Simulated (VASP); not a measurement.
# Core-hole spectrum of SnP, part 2 of 2

Aim: an X-ray absorption edge of SnP by the supercell core-hole method. The cell has space group Fm-3m, a computed entry that need not be the common form of this compound. The start is a computed cell from the Materials Project.

VASP 6.6.1, plane waves and PAW; the level of theory is named at each step.

Still holding for the runs below: The k-mesh is coarse for a metal.

So far. Step 3 (K edge, Wyckoff site Sn b, full hole, excited electron …): The smoothed xx curve reaches a tenth of its top at about 29014 eV.

## Step 4: K edge, Wyckoff site Sn b, no hole

This step: supercell core-hole method, LDA, no hole; plane waves and PAW (Sn_d, Sn_d, P) (VASP 6.6.1).

With CLZ = 0 the final states feel no hole, which shows what the hole does. NBANDS covers the range above the edge.

File INCAR:

```
SYSTEM = SnP
PREC = Accurate
ENCUT = 400
EDIFF = 1E-06
NELM = 100
ISMEAR = 0
SIGMA = 0.05
LREAL = .FALSE.
ALGO = Normal
GGA = CA
NBANDS = 136
LWAVE = .FALSE.
LCHARG = .FALSE.
KPAR = 8
ICORELEVEL = 2
CLNT = 1
CLN = 1
CLL = 0
CLZ = 0
CH_LSPEC = .TRUE.
CH_NEDOS = 1500
CH_SIGMA = 1
```

File POSCAR:

```
SnP
1.0
    0.0000000000      0.0000000000      5.5586726946
    5.5586726946      0.0000000000      0.0000000000
    0.0000000000      5.5586726946      0.0000000000
Sn Sn P
1 3 4
Direct
    0.5000000000      0.5000000000      0.5000000000
    0.5000000000      0.0000000000      0.0000000000
    0.0000000000      0.0000000000      0.5000000000
    0.0000000000      0.5000000000      0.0000000000
    0.0000000000      0.0000000000      0.0000000000
    0.0000000000      0.5000000000      0.5000000000
    0.5000000000      0.5000000000      0.0000000000
    0.5000000000      0.0000000000      0.5000000000
```

File KPOINTS:

```
Automatic mesh
0
Gamma
4 4 4
0 0 0
```

The projector-augmented-wave data sets are Sn_d, Sn_d and P (PBE family, release 64).

Launch:

```sh
$ mpirun -np 8 vasp_std
```

Output:

```text
[... set-up lines as in an earlier step ...]
 entering main loop
       N       E                     dE             d eps       ncg     rms          rms(c)
DAV:   1     0.710890672385E+03    0.71089E+03   -0.18691E+04  3472   0.652E+02
DAV:   2     0.884195997585E+02   -0.62247E+03   -0.54846E+03  2720   0.242E+02
DAV:   3    -0.368058673797E+02   -0.12523E+03   -0.12070E+03  3120   0.771E+01
DAV:   4    -0.432965189211E+02   -0.64907E+01   -0.64615E+01  3208   0.184E+01
DAV:   5    -0.434185955639E+02   -0.12208E+00   -0.12204E+00  3408   0.265E+00    0.629E+00
DAV:   6    -0.427347957467E+02    0.68380E+00   -0.97685E-02  4024   0.295E+00    0.370E+00
DAV:   7    -0.426893439993E+02    0.45452E-01   -0.10373E-01  4016   0.918E-01    0.139E+00
DAV:   8    -0.426824821380E+02    0.68619E-02   -0.13914E-02  3456   0.345E-01    0.236E-01
DAV:   9    -0.426823616090E+02    0.12053E-03   -0.11602E-03  3392   0.673E-02    0.111E-01
DAV:  10    -0.426823860423E+02   -0.24433E-04   -0.84257E-05  3816   0.169E-02    0.223E-02
DAV:  11    -0.426823827397E+02    0.33027E-05   -0.69673E-06  3408   0.146E-02    0.298E-03
DAV:  12    -0.426823827915E+02   -0.51823E-07   -0.11064E-06  2832   0.294E-03
   1 F= -.42682383E+02 E0= -.42677562E+02  d E =-.964153E-02
 Starting Core_Hole_Spec
 Ending Core_Hole_Spec
```

It took 14 s on 8 MPI ranks of Intel Xeon 6975P-C (Granite Rapids), shared host; peak memory 2 GiB; 98 s of CPU time.

OUTCAR, selected parts (step 4):

```text
The static configuration has the point symmetry O_h .

 Found     10 irreducible k-points:

   NELECT =      76.0000    total number of electrons

 the core state eigenenergies are
   1-  1s -28995.3083  2s  -4366.7738  2p  -3918.4000  3s   -832.9084  3p   -686.4567
       3d   -461.1806  4s   -121.6539  4p    -77.4126
   2-  1s -28995.3083  2s  -4366.7738  2p  -3918.4000  3s   -832.9084  3p   -686.4567
       3d   -461.1806  4s   -121.6539  4p    -77.4126
   3-  1s -28995.3083  2s  -4366.7738  2p  -3918.4000  3s   -832.9084  3p   -686.4567
       3d   -461.1806  4s   -121.6539  4p    -77.4126
   4-  1s -28995.3083  2s  -4366.7738  2p  -3918.4000  3s   -832.9084  3p   -686.4567
       3d   -461.1806  4s   -121.6539  4p    -77.4126
   5-  1s  -2070.2839  2s   -160.4307  2p   -110.9064
   6-  1s  -2070.2839  2s   -160.4307  2p   -110.9064
   7-  1s  -2070.2839  2s   -160.4307  2p   -110.9064
   8-  1s  -2070.2839  2s   -160.4307  2p   -110.9064

 E-fermi :   7.7703

 k-point     1 :       0.0000    0.0000    0.0000
  band No.  band energies     occupation
    ...
     36       4.3294      2.00000
     37       5.9327      2.00000
     38       6.5296      2.00000
     39       6.5296      2.00000
     40       6.5296      2.00000
     41      10.3581      0.00000
     42      10.3581      0.00000
     43      10.3581      0.00000
     44      13.6315      0.00000
     45      13.6315      0.00000
    ...

 k-point     2 :       0.2500    0.0000    0.0000
  band No.  band energies     occupation
    ...
     35       4.5800      2.00000
     36       6.1035      2.00000
     37       6.1035      2.00000
     38       6.1766      2.00000
     39       6.1766      2.00000
     40       8.5883      0.00000
     41      10.6197      0.00000
     42      10.8720      0.00000
     43      11.3448      0.00000
     44      11.3448      0.00000
    ...

  Total       -3.6063606     -3.6063606     -3.6063606      0.0000000      0.0000000      0.0000000
  in kB      -33.6408085    -33.6408085    -33.6408085      0.0000000      0.0000000      0.0000000
  external PRESSURE =     -33.6408085 kB  Pullay stress =       0.0000000 kB

  FREE ENERGIE OF THE ION-ELECTRON SYSTEM (eV)
  ---------------------------------------------------
  free  energy   TOTEN  =       -42.6823827915 eV

  energy  without entropy=      -42.6727412609  energy(sigma->0) =      -42.67756203

[... 9 parts as in an earlier step ...]

[... 4 further parts left out ...]
```

This step gave:

| Item | Value |
| --- | --- |
| free energy (TOTEN) | -42.68 eV |
| energy at zero smearing | -42.68 eV |
| Fermi energy | 7.770 eV |
| pressure | -3.364 GPa |

Smoothed further by a Gaussian, to a width of roughly 2 to 2.4 eV in all; heights scale with one over the cell volume; the energy axis is the program's own, and the fall at its high end is where NBANDS ends. The imaginary dielectric function times 10^5, xx by photon energy:

| photon energy (eV) | imaginary dielectric function times 10^5, xx |
| --- | --- |
| 29012.3 | 5.0e-6 |
| 29014.3 | 2.7e-4 |
| 29016.3 | 0.00299 |
| 29018.3 | 0.00532 |
| 29020.3 | 0.00492 |
| 29022.2 | 0.00567 |
| 29024.2 | 0.00377 |
| 29026.2 | 0.00338 |
| 29028.2 | 0.00291 |
| 29030.2 | 0.00274 |
| 29032.1 | 0.00313 |
| 29034.1 | 0.00354 |
| 29036.1 | 0.00287 |
| 29038.1 | 0.00178 |
| 29040.0 | 0.00145 |
| 29042.0 | 0.00293 |
| 29044.0 | 0.00441 |
| 29046.0 | 0.00242 |
| 29048.0 | 3.9e-4 |
| 29049.9 | 1.4e-5 |
| 29051.9 | 0 |
| 29053.9 | 0 |
| 29055.9 | 0 |

The smoothed xx curve reaches a tenth of its top at about 29015 eV.

## Step 5: Summary

This step: supercell core-hole method, LDA; plane waves and PAW (VASP 6.6.1).

Derived from the runs above.

Core-hole runs:

| site | hole | cost (core minutes) |
| --- | --- | --- |
| Sn b | full hole, excited electron kept | 2.13 |
| Sn b | no hole | 1.92 |

## Step 6: What came out

```yaml
k_edge_of_sn_b_full_hole_excited_electron_kept: xx reaches a tenth of its top at 29013.93 eV on the program's axis; share within the next 5 eV of the next 20 eV: 30 %
k_edge_of_sn_b_no_hole: xx reaches a tenth of its top at 29014.52 eV on the program's axis; share within the next 5 eV of the next 20 eV: 24 %
```

**Reading.** The Sn K edge, for light polarised along x, reaches a tenth of its top at 29013.93 eV on the program's axis. That mark passes over any weaker pre-edge, and only dipole transitions enter. The electron from the core stays in the cell and fills some of the lowest empty states. Whether the program still counts those as final states wasn't checked, so features at and just under the onset are in doubt. Share of the first 20 eV of absorption that lies within 5 eV of the onset: 24 % with no hole and 30 % with full hole, excited electron kept. The hole draws weight to the edge. One site of the element was run (Wyckoff letter b). With 8 atoms and a 4×4×4 mesh the peak shapes still carry the imprint of the mesh, and the holes are close enough to feel one another. The fall at the high end is where NBANDS ends. The other core electrons stay frozen, so neither the program's energy axis nor the change of TOTEN is an excitation energy; spectra are aligned at the onset when set beside measurement. The given cell is kept, although it stands at -3.4 GPa at LDA and ENCUT = 400 eV, which holds the mismatch of the given cell with this functional and any basis-set error. Not tabulated here, as repeats of values shown or as unfit to read for their mesh, reference level or band range: core levels (K edge).

[Lines on the potential files, build, host, timing and source positions are cut from VASP's logs without a mark.]

[Logs are printed without paths, hosts, clocks, repeated set-up lines and the standing remarks that a program may print on its own settings, such as how far it seeks lower states.]

[Hosts, paths, dates, database ids (printed as entryN), source tags and the programs' standing remarks are cut or masked in the printed files.]
